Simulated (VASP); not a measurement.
# Hf6SnO16 (a cell with a defect) in VASP: further runs, part 3 of 3

VASP 6.6.1.

### Step 5. Single point, PBE

INCAR

```
SYSTEM = Hf6SnO16
  ALGO = Normal
  EDIFF = 1E-6
  ENCUT = 520
  GGA = PE
  GGA_COMPAT = .FALSE.
  ISIF = 2
  ISMEAR = -1
  LASPH = .TRUE.
  LCHARG = .FALSE.
  LREAL = .FALSE.
  LWAVE = .FALSE.
  NBANDS = 102
  NELECT = 174.0
  NELM = 120
  PREC = Accurate
  SIGMA = 0.01
```

KPOINTS

```
k-points
0
G
  1 1 1
  0 0 0
```

POSCAR

```
Hf6SnO16
1.0
   -0.8929106200      5.2124939800      5.2775973300
    4.2687115500      0.0000000000      5.2725637200
    5.1616221700      5.2124939800     -0.0050336100
Hf Sn O
6 1 16
Direct
    0.4486242540      0.2725969745      0.0194856392
    0.9449157556      0.7617468342      0.5144599346
    0.0172350362      0.7729266909      0.9503735633
    0.0788485691      0.2302071764      0.4938809173
    0.5579802201      0.7400540628      0.9764606887
    0.9812242480      0.2273276658      0.0661701511
    0.5015578226      0.7060992110      0.5289062932
    0.1491440999      0.8299203655      0.6243060020
    0.6680863807      0.3476137692      0.0499932976
    0.1070135529      0.4164202055      0.1318156918
    0.6145085077      0.8660917743      0.6451685347
    0.3309646716      0.6663612123      0.9508522525
    0.9230013380      0.1239771886      0.3864073685
    0.3953057607      0.0682770879      0.3478465604
    0.9068618042      0.5861602950      0.8615968329
    0.3030342971      0.0349466573      0.0344632630
    0.8164754705      0.5229023092      0.5225887139
    0.0576238609      0.1255154910      0.8023980436
    0.5812862407      0.6257117597      0.2687604006
    0.1840681781      0.4864801884      0.4474953331
    0.7086115157      0.9834365558      0.9267996777
    0.4547983704      0.4026037487      0.7174938228
    0.9315711966      0.8882081911      0.1998453619
```

Potentials or basis: VASP PAW PBE potentials, release 64 (Hf_pv, Sn_d, O).

Run with:

```sh
$ cat potpaw_PBE.64/Hf_pv/POTCAR potpaw_PBE.64/Sn_d/POTCAR potpaw_PBE.64/O/POTCAR > POTCAR
$ mpirun -np 1 vasp_gam > vasp.out
```

OUTCAR:

```text
SYSTEM = Hf6SnO16
   EDIFF = 1E-6
   ENCUT = 520
   GGA = PE
   ISIF = 2
   ISMEAR = -1
   LASPH = .TRUE.
   LREAL = .FALSE.
   NELECT = 174.0
   NELM = 120
   PREC = Accurate

 ion  position               nearest neighbor table
   1  0.449  0.273  0.019-  22 1.98   9 2.05  21 2.14  14 2.16  10 2.18  12 2.26  16 2.28   3 3.41
                             4 3.43   5 3.44   5 3.49   7 3.51   6 3.51
   2  0.945  0.762  0.514-  20 1.96  23 2.10  11 2.12  13 2.16  17 2.21  15 2.24   8 2.28   4 3.31
                             6 3.43   5 3.43   7 3.46   3 3.49   4 3.69
   3  0.017  0.773  0.950-  23 2.05  21 2.09  12 2.10  10 2.10   8 2.11  15 2.21  18 2.26   1 3.41
                             6 3.41   4 3.46   5 3.47   2 3.49   6 3.53   7 3.65
   4  0.079  0.230  0.494-  18 2.01  17 2.04  20 2.08  14 2.11  13 2.13   8 2.31  10 2.35   2 3.31
                             1 3.43   7 3.45   3 3.46   6 3.51   2 3.69
   5  0.558  0.740  0.976-  19 1.98  16 2.07  12 2.08  11 2.12  15 2.23  21 2.24   9 2.25   2 3.43
                             6 3.43   1 3.44   3 3.47   1 3.49   7 3.59   7 3.81
   6  0.981  0.227  0.066-  13 2.05  16 2.09  18 2.11   9 2.12  15 2.16  10 2.20  23 2.21   3 3.41
                             2 3.43   5 3.43   4 3.51   1 3.51   3 3.53
   7  0.502  0.706  0.529-  19 1.99  22 2.01  17 2.07  14 2.14  11 2.21   8 2.24  12 2.76   4 3.45
                             2 3.46   1 3.51   5 3.59   3 3.65   5 3.81
   8  0.149  0.830  0.624-   3 2.11   7 2.24   2 2.28   4 2.31
   9  0.668  0.348  0.050-   1 2.05   6 2.12   5 2.25
  10  0.107  0.416  0.132-   3 2.10   1 2.18   6 2.20   4 2.35
  11  0.615  0.866  0.645-   5 2.12   2 2.12   7 2.21
  12  0.331  0.666  0.951-   5 2.08   3 2.10   1 2.26   7 2.76
  13  0.923  0.124  0.386-   6 2.05   4 2.13   2 2.16
  14  0.395  0.068  0.348-   4 2.11   7 2.14   1 2.16
  15  0.907  0.586  0.862-   6 2.16   3 2.21   5 2.23   2 2.24
  16  0.303  0.035  0.034-   5 2.07   6 2.09   1 2.28
  17  0.816  0.523  0.523-   4 2.04   7 2.07   2 2.21
  18  0.058  0.126  0.802-   4 2.01   6 2.11   3 2.26
  19  0.581  0.626  0.269-   5 1.98   7 1.99
  20  0.184  0.486  0.447-   2 1.96   4 2.08
  21  0.709  0.983  0.927-   3 2.09   1 2.14   5 2.24
  22  0.455  0.403  0.717-   1 1.98   7 2.01
  23  0.932  0.888  0.200-   3 2.05   2 2.10   6 2.21

  LATTYP: Found a base centered monoclinic cell.
[... 183 lines left out ...]
   IVDW    =     0    specifies the selected vdW correction
   LEPSILON=     F    determine dielectric tensor
   LRPA    =     F    only Hartree local field effects (RPA)
 non-spin polarized calculation
  energy-cutoff  :      520.00
  volume of cell :      283.94
 maximum number of plane-waves:      3825
 NGX is ok and might be reduce to    54
   NGX = 27   NGY = 25   NGZ = 27

 number of electron     174.0000010 magnetization

 Free energy of the ion-electron system (eV)
  ---------------------------------------------------
  ext. energy  EPLUGINS =         0.00000000
  ---------------------------------------------------
  free energy    TOTEN  =      -194.67673687 eV

  energy without entropy =     -194.67673687  energy(sigma->0) =     -194.67673687

 E-fermi :   3.0961     XC(G=0): -11.0139

 val. band max:        2.7880273793   @ k =   0.0000   0.0000   0.0000
 cond. band min:       6.1301693034   @ k =   0.0000   0.0000   0.0000
 fundamental gap:      3.3421419242
 Fermi energy:         3.0961074116

 k-point     1 :       0.0000    0.0000    0.0000
  band No.  band energies     occupation
      1     -27.2269      2.00000
      2     -27.1411      2.00000
      3     -27.0786      2.00000
      4     -27.0613      2.00000
      5     -27.0318      2.00000
      6     -26.8959      2.00000
[... 91 lines left out ...]
     98       8.5921      0.00000
     99       8.7914      0.00000
 [bands above 99 left out]

------------------------ aborting loop because EDIFF is reached ----------------------------------------

  FORCE on cell =-STRESS in cart. coord.  units (eV):
  Direction    XX          YY          ZZ          XY          YZ          ZX
  --------------------------------------------------------------------------------------
  -------------------------------------------------------------------------------------
  Total       34.1289244     35.7302991     30.0543488      0.9442179     -2.2769863     -1.9126159
  in kB      192.5780659    201.6140856    169.5866030      5.3279045    -12.8482695    -10.7922494
  external PRESSURE =     187.9262515 kB  Pullay stress =       0.0000000 kB

 VOLUME and BASIS-vectors are now :
 -----------------------------------------------------------------------------
  energy-cutoff  :      520.00
  volume of cell :      283.94
      direct lattice vectors                 reciprocal lattice vectors
    -0.892910620  5.212493980  5.277597330    -0.096792351  0.095923372  0.078363895
     4.268711550  0.000000000  5.272563720     0.096977163 -0.095923372  0.111147536
     5.161622170  5.212493980 -0.005033610     0.096792351  0.095923372 -0.078363895

 POSITION                                       TOTAL-FORCE (eV/Angst)
 -----------------------------------------------------------------------------------
      0.86363      2.44002      3.80484        -0.025692     -0.035564     -0.016940
      5.06340      7.60699      9.00065        -0.050636     -0.038762     -0.057784
      8.18948      5.04365      4.16148        -0.000978      0.028098      0.048888
      3.46151      2.98535      1.62743         0.045181     -0.038556      0.056119
      7.70097      7.99826      6.84186         0.010781      0.026335      0.023472
      0.43580      5.45954      6.37677        -0.017710      0.019804     -0.037579
[... 15 lines left out ...]
      5.01594      6.11057      4.51939         0.090059      0.157284     -0.124696
      3.99122      5.89750      9.59859        -0.037490      0.026461      0.044053
 -----------------------------------------------------------------------------------
    total drift:                               -0.000437      0.000003     -0.000220

  FREE ENERGIE OF THE ION-ELECTRON SYSTEM (eV)
  ---------------------------------------------------
  free  energy   TOTEN  =      -194.6767368727 eV

  energy  without entropy=     -194.6767368727  energy(sigma->0) =     -194.67673687
```

Wall time 60 s (1 thread of Intel Xeon 8481C, shared host); peak memory 0.39 GiB.

Results:

- Free energy: -194.6767 eV
- Largest force: 0.257 eV/Å

Forces in eV/Å, atoms in the order of the input:
```
Hf  -0.026 -0.036 -0.017
Hf  -0.051 -0.039 -0.058
Hf  -0.001  0.028  0.049
Hf   0.045 -0.039  0.056
Hf   0.011  0.026  0.023
Hf  -0.018  0.020 -0.038
Sn   0.052 -0.004  0.019
O    0.126 -0.052 -0.067
O   -0.009 -0.017  0.025
O   -0.058 -0.020  0.020
O    0.023  0.155  0.016
O    0.010  0.012 -0.026
O   -0.092  0.031  0.050
O    0.066 -0.153  0.047
O    0.048 -0.003 -0.005
O    0.003 -0.010  0.019
O   -0.100  0.167  0.094
O    0.005 -0.028 -0.025
O   -0.165 -0.192  0.045
O    0.074 -0.080 -0.097
O    0.004  0.047 -0.051
O    0.090  0.157 -0.125
O   -0.037  0.026  0.044
```

Levels at points of the mesh, in eV from the Fermi level:
| k point | band 85 | band 86 | band 87 | band 88 | band 89 | band 90 |
| --- | --- | --- | --- | --- | --- | --- |
| (0.00, 0.00, 0.00) | -0.63 | -0.40 | -0.31 | 3.03 | 4.19 | 4.32 |

Caveat: the k points lie up to 1.11 Å⁻¹ apart, too coarse for converged energies, forces and pressures; the cell carries a net charge on a neutralising background, which shifts energy and pressure; the cell is charged against a uniform background, so pressure and absolute levels hang on convention; spin-orbit coupling is left out, which moves the levels of the heavy elements.
